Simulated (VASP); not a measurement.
# Ta2O5 (I4mm) in VASP: single point with r2SCAN

Aim: the single point of Ta2O5 with r2SCAN.

Everything below comes from runs of VASP 6.6.1. Logs are shortened: lines on timing, memory, paths and dates and some standing lists are left out, and cuts for length are marked.

## (1) The cell of the first run

It takes space group I4mm (No. 107, tetragonal). The conventional cell has a = 5.247 Å, b = 5.247 Å, c = 9.551 Å, α = 90.00°, β = 90.00°, γ = 90.00°. Within 2.2 Å of Ta (site symmetry 4mm) lie 5 O at 1.62 to 2.01 Å. Within 2.5 Å of Ta (site symmetry 4mm) lie 5 O at 1.88 to 1.92 Å. Within 2.2 Å of O (site symmetry 4mm) lie 2 Ta at 1.62 to 1.88 Å. Within 2.5 Å of O (site symmetry m) lie 2 Ta at 1.92 to 2.01 Å.

## (2) Single point, r2SCAN (atom 1 (Ta) moved +0.263 Å towards its neighbour atom 2 (Ta) at 3.768 Å)

Input file POSCAR:

```
Ta2O5
1.0
   -2.6235558929      2.6235558929      4.7757106040
    2.6235558929     -2.6235558929      4.7757106040
    2.6235558929      2.6235558929     -4.7757106040
Ta O
2 5
Direct
    0.1697644099      0.1697644099      0.0000000000
    0.8027527690      0.8027527690      0.0000000000
    0.0000000000      0.0000000000      0.0000000000
    0.5000000000      0.0000000000      0.0000000000
    0.0000000000      0.5000000000      0.0000000000
    0.0000000000      0.0000000000      0.5000000000
    0.5000000000      0.5000000000      0.5000000000
```

Input file INCAR.step1:

```
SYSTEM = Ta2O5
ALGO = Normal
EDIFF = 1E-4
ENCUT = 520
GGA = PE
ISMEAR = 0
LASPH = .TRUE.
LCHARG = .FALSE.
LREAL = .FALSE.
LWAVE = .TRUE.
NBANDS = 35
NELM = 60
PREC = Accurate
SIGMA = 0.05
```

Input file INCAR.step2:

```
SYSTEM = Ta2O5
ALGO = Normal
EDIFF = 1E-7
ENCUT = 520
ISIF = 2
ISMEAR = 0
ISTART = 1
LASPH = .TRUE.
LCHARG = .TRUE.
LELF = .TRUE.
LMIXTAU = .TRUE.
LREAL = .FALSE.
LVHAR = .TRUE.
LWAVE = .FALSE.
METAGGA = R2SCAN
NBANDS = 35
NELM = 60
PREC = Accurate
SIGMA = 0.05
```

Input file KPOINTS:

```
k-points
0
G
  8 8 8
  0 0 0
```

Potentials or basis: VASP PAW PBE potentials, release 64 (Ta_pv, O).

Run with:

```bash
cat potpaw_PBE.64/Ta_pv/POTCAR potpaw_PBE.64/O/POTCAR > POTCAR
cp INCAR.step1 INCAR
mpirun -np 1 vasp_std > vasp.out
cp INCAR.step2 INCAR
mpirun -np 1 vasp_std > vasp.out
```

OUTCAR:

```text
SYSTEM = Ta2O5
   EDIFF = 1E-7
   ENCUT = 520
   ISIF = 2
   ISMEAR = 0
   ISTART = 1
   LASPH = .TRUE.
   LREAL = .FALSE.
   METAGGA = R2SCAN
   NELM = 60
   PREC = Accurate

 ion  position               nearest neighbor table
   1  0.170  0.170  0.000-   3 1.62   4 2.01   5 2.01   7 2.01   6 2.01   2 3.51
   2  0.803  0.803  0.000-   3 1.88   4 1.92   5 1.92   6 1.92   7 1.92   1 3.51
   3  0.000  0.000  0.000-   1 1.62   2 1.88
   4  0.500  0.000  0.000-   2 1.92   1 2.01
   5  0.000  0.500  0.000-   2 1.92   1 2.01
   6  0.000  0.000  0.500-   2 1.92   1 2.01
   7  0.500  0.500  0.500-   2 1.92   1 2.01

  LATTYP: Found a body centered tetragonal cell.
 ALAT       =     5.2471117858
 C/A-ratio  =     1.8203197488

  Lattice vectors:

 A1 = (  -2.6235558929,   2.6235558929,   4.7757106040)
 A2 = (   2.6235558929,  -2.6235558929,   4.7757106040)
 A3 = (   2.6235558929,   2.6235558929,  -4.7757106040)

Analysis of symmetry for initial positions (statically):
=====================================================================
 Subroutine PRICEL returns:
 Original cell was already a primitive cell.

 Routine SETGRP: Setting up the symmetry group for a
 body centered tetragonal supercell.

 Subroutine GETGRP returns: Found  8 space group operations
 (whereof  8 operations were pure point group operations)
 out of a pool of 16 trial point group operations.

The static configuration has the point symmetry C_4v.

Analysis of symmetry for dynamics (positions and initial velocities):
=====================================================================
 Subroutine PRICEL returns:
 Original cell was already a primitive cell.

 Routine SETGRP: Setting up the symmetry group for a
 body centered tetragonal supercell.

 Subroutine GETGRP returns: Found  8 space group operations
 (whereof  8 operations were pure point group operations)
 out of a pool of 16 trial point group operations.

The dynamic configuration has the point symmetry C_4v.

 Subroutine INISYM returns: Found  8 space group operations
 (whereof  8 operations are pure point group operations),
 and found     1 'primitive' translations

----------------------------------------------------------------------------------------

                                     Primitive cell

  volume of cell :     131.4857

  direct lattice vectors                    reciprocal lattice vectors
    -2.623555893  2.623555893  4.775710604     0.000000000  0.190581036  0.104696461
     2.623555893 -2.623555893  4.775710604     0.190581036  0.000000000  0.104696461
     2.623555893  2.623555893 -4.775710604     0.190581036  0.190581036  0.000000000

  length of vectors
     6.047603064  6.047603064  6.047603064     0.217445350  0.217445350  0.269522286

  position of ions in fractional coordinates (direct lattice)
     0.169764410  0.169764410  0.000000000
     0.802752769  0.802752769  0.000000000
     0.000000000  0.000000000  0.000000000
     0.500000000  0.000000000  0.000000000
     0.000000000  0.500000000  0.000000000
     0.000000000  0.000000000  0.500000000
     0.500000000  0.500000000  0.500000000

  ion indices of the primitive-cell ions
   primitive index   ion index
                 1           1
                 2           2
                 3           3
                 4           4
                 5           5
                 6           6
                 7           7

----------------------------------------------------------------------------------------

 KPOINTS: k-points

Automatic generation of k-mesh.
 Grid dimensions read from file:
 generate k-points for:    8    8    8

 Generating k-lattice:

  Cartesian coordinates                     Fractional coordinates (reciprocal lattice)
     0.000000000  0.023822629  0.013087058     0.125000000  0.000000000  0.000000000
     0.023822629  0.000000000  0.013087058     0.000000000  0.125000000  0.000000000
     0.023822629  0.023822629  0.000000000     0.000000000  0.000000000  0.125000000

  Length of vectors
     0.027180669  0.027180669  0.033690286

  Shift w.r.t. Gamma in fractional coordinates (k-lattice)
     0.000000000  0.000000000  0.000000000

 Subroutine IBZKPT returns following result:
 ===========================================

 Found     59 irreducible k-points:

 Following reciprocal coordinates:
            Coordinates               Weight
  0.000000  0.000000  0.000000      1.000000
  0.125000 -0.000000  0.000000      8.000000
  0.250000 -0.000000  0.000000      8.000000
  0.375000 -0.000000  0.000000      8.000000
  0.500000 -0.000000  0.000000      4.000000
  0.125000  0.125000  0.000000      8.000000
[... 16 lines left out ...]
  0.250000  0.125000  0.125000     16.000000
  0.375000  0.125000  0.125000      8.000000
 [... further k-points ...]
   k-points           NKPTS =     59   k-points in BZ     NKDIM =     59   number of bands    NBANDS=     35
   number of dos      NEDOS =    301   number of ions     NIONS =      7
   total plane-waves  NPLWV = 110592
   dimension x,y,z NGX =    48 NGY =   48 NGZ =   48
   dimension x,y,z NGXF=    96 NGYF=   96 NGZF=   96
   ions per type =               2   5
   NGX,Y,Z   is equivalent  to a cutoff of  13.19, 13.19, 13.19 a.u.
   NGXF,Y,Z  is equivalent  to a cutoff of  26.39, 26.39, 26.39 a.u.
 SYSTEM =  Ta2O5
   PREC   = accura    normal or accurate (medium, high low for compatibility)
   ISTART =      1    job   : 0-new  1-cont  2-samecut
   ICHARG =      0    charge: 1-file 2-atom 10-const
   ISPIN  =      1    spin polarized calculation?
   LNONCOLLINEAR =      F non collinear calculations
   LSORBIT =      F    spin-orbit coupling
   LASPH  =      T    aspherical Exc in radial PAW
   ENCUT  =  520.0 eV  38.22 Ry    6.18 a.u.  11.24 11.24 11.24*2*pi/ulx,y,z
   NELM   =     60;   NELMIN=  2; NELMDL=  0     # of ELM steps
   EDIFF  = 0.1E-06   stopping-criterion for ELM
   LREAL  =      F    real-space projection
   EDIFFG = 0.1E-05   stopping-criterion for IOM
   NSW    =      0    number of steps for IOM
   IBRION =     -1    ionic relax: 0-MD 1-quasi-New 2-CG
   NFREE  =      0    steps in history (QN), initial steepest desc. (CG)
   ISIF   =      2    stress and relaxation
   ISYM   =      2    0-nonsym 1-usesym 2-fastsym
   POTIM  = 0.5000    time-step for ionic-motion
   TEBEG  =    0.0;   TEEND  =   0.0 temperature during run
   PSTRESS=    0.0 pullay stress
   NELECT =      52.0000    total number of electrons
   NUPDOWN=      -1.0000    fix difference up-down
   EMIN   =  10.00;   EMAX   =-10.00  energy-range for DOS
   EFERMI =   0.00;   METHOD = LEGACY
   ISMEAR =     0;   SIGMA  =   0.05  broadening in eV -4-tet -1-fermi 0-gaus
   EFERMI_NEDOS =   21; number of points for ismear=-14 and -15
   IALGO  =     38    algorithm
   IMIX   =      4    mixing-type and parameters
     AMIX     =   0.40;   BMIX     =  1.00
     AMIX_MAG =   1.60;   BMIX_MAG =  1.00
  volume/ion in A,a.u.               =      18.78       126.76
  Fermi-wavevector in a.u.,A,eV,Ry     =   1.201664  2.270816 19.646765  1.443996
  Thomas-Fermi vector in A             =   2.337467
   LORBIT       =      0    0 simple, 1 ext, 2 COOP (PROOUT), +10 PAW based schemes
   METAGGA = R2SCAN    functional components
   LHFCALC =     F    Hartree Fock is set to
   AEXX    =    0.0000 exact exchange contribution
   IVDW    =     0    specifies the selected vdW correction
   LEPSILON=     F    determine dielectric tensor
   LRPA    =     F    only Hartree local field effects (RPA)
 non-spin polarized calculation
 Gauss-broadening in eV      SIGMA  =   0.05
  energy-cutoff  :      520.00
  volume of cell :      131.49
 maximum number of plane-waves:      3568
 NGX is ok and might be reduce to    48
   NGX = 23   NGY = 23   NGZ = 23

 number of electron      52.0000004 magnetization

 Free energy of the ion-electron system (eV)
  ---------------------------------------------------
  ext. energy  EPLUGINS =         0.00000000
  ---------------------------------------------------
  free energy    TOTEN  =      -145.33603450 eV

  energy without entropy =     -145.33603450  energy(sigma->0) =     -145.33603450

 E-fermi :   0.3186     XC(G=0):  -8.6216

 val. band max:        0.0088764873   @ k =   0.0000   0.0000   0.0000
 cond. band min:       1.6003009132   @ k =   0.0000   0.0000   0.0000
 fundamental gap:      1.5914244259
 Fermi energy:         0.3186020334

 k-point     1 :       0.0000    0.0000    0.0000
  band No.  band energies     occupation
      1     -37.6822      2.00000
      2     -36.7427      2.00000
      3     -36.4585      2.00000
      4     -36.4585      2.00000
      5     -36.3610      2.00000
      6     -36.3610      2.00000
[... 27 lines left out ...]
     34       7.2825      0.00000
     35       7.2825      0.00000

 k-point     2 :       0.1250   -0.0000    0.0000
  band No.  band energies     occupation
      1     -37.6820      2.00000
      2     -36.7433      2.00000
      3     -36.4557      2.00000
      4     -36.4556      2.00000
      5     -36.3638      2.00000
      6     -36.3638      2.00000
[... 27 lines left out ...]
     34       7.0747      0.00000
     35       7.1603      0.00000

 k-point     3 :       0.2500   -0.0000    0.0000
  band No.  band energies     occupation
      1     -37.6814      2.00000
      2     -36.7449      2.00000
      3     -36.4481      2.00000
      4     -36.4477      2.00000
      5     -36.3717      2.00000
      6     -36.3715      2.00000
[... 27 lines left out ...]
     34       6.5999      0.00000
     35       6.8653      0.00000
[... 723 lines left out ...]
 k-point    23 :       0.2500    0.1250    0.1250
  band No.  band energies     occupation
      1     -37.6806      2.00000
      2     -36.7460      2.00000
      3     -36.4615      2.00000
      4     -36.4432      2.00000
      5     -36.3765      2.00000
      6     -36.3585      2.00000
[... 27 lines left out ...]
     34       6.4933      0.00000
     35       6.5698      0.00000

 k-point    24 :       0.3750    0.1250    0.1250
  band No.  band energies     occupation
      1     -37.6804      2.00000
      2     -36.7462      2.00000
      3     -36.4546      2.00000
      4     -36.4541      2.00000
      5     -36.3657      2.00000
      6     -36.3654      2.00000
[... 27 lines left out ...]
     34       6.0840      0.00000
     35       6.3393      0.00000

 [... further k-points ...]

------------------------ aborting loop because EDIFF is reached ----------------------------------------

  FORCE on cell =-STRESS in cart. coord.  units (eV):
  Direction    XX          YY          ZZ          XY          YZ          ZX
  --------------------------------------------------------------------------------------
  -------------------------------------------------------------------------------------
  Total       -4.7368256     -4.7368256     23.4392629      0.0000000     -0.0000000      0.0000000
  in kB      -57.7190726    -57.7190726    285.6116360      0.0000000     -0.0000000      0.0000000
  external PRESSURE =      56.7244969 kB  Pullay stress =       0.0000000 kB

 VOLUME and BASIS-vectors are now :
 -----------------------------------------------------------------------------
  energy-cutoff  :      520.00
  volume of cell :      131.49
      direct lattice vectors                 reciprocal lattice vectors
    -2.623555893  2.623555893  4.775710604     0.000000000  0.190581036  0.104696461
     2.623555893 -2.623555893  4.775710604     0.190581036  0.000000000  0.104696461
     2.623555893  2.623555893 -4.775710604     0.190581036  0.190581036  0.000000000

 POSITION                                       TOTAL-FORCE (eV/Angst)
 -----------------------------------------------------------------------------------
      0.00000      0.00000      1.62149        -0.000000     -0.000000     18.810011
      0.00000      0.00000      7.66743        -0.000000     -0.000000     -3.925239
      0.00000      0.00000      0.00000        -0.000000      0.000000    -11.393829
     -1.31178      1.31178      2.38786         0.423198     -0.423198     -0.872736
      1.31178     -1.31178      2.38786        -0.423198      0.423198     -0.872736
      1.31178      1.31178     -2.38786         0.423198      0.423198     -0.872736
      1.31178      1.31178      2.38786        -0.423198     -0.423198     -0.872736
 -----------------------------------------------------------------------------------
    total drift:                                0.000001      0.000001     -0.000077

  FREE ENERGIE OF THE ION-ELECTRON SYSTEM (eV)
  ---------------------------------------------------
  free  energy   TOTEN  =      -145.3360345036 eV

  energy  without entropy=     -145.3360345036  energy(sigma->0) =     -145.33603450
```

Wall time 39 min (1 thread of Oxide Virtual Turin-like, shared host); peak memory 0.46 GiB.

Results:

| Item | Value |
| --- | --- |
| Free energy | -145.3360 eV |
| Pressure | 5.7 GPa |
| Largest force | 18.810 eV/Å |
| Band gap on the k mesh | 1.59 eV |

Forces on the atoms (eV/Å):
```
Ta    0.000   0.000  18.810
Ta    0.000   0.000  -3.925
O     0.000   0.000 -11.394
O     0.423  -0.423  -0.873
O    -0.423   0.423  -0.873
O     0.423   0.423  -0.873
O    -0.423  -0.423  -0.873
```

Stress tensor (GPa, compression positive):
```
-5.77  0.00  0.00
 0.00 -5.77  0.00
 0.00  0.00 28.56
```

Caveat: the cell differs from its parent crystal (atom 1 (Ta) moved +0.263 Å towards its neighbour atom 2 (Ta) at 3.768 Å); the stress differs along the axes, from -6 to 29 GPa; the PAW data sets were made with another functional, which shifts forces and pressure a little; spin-orbit coupling is left out, which moves the levels of the heavy elements.
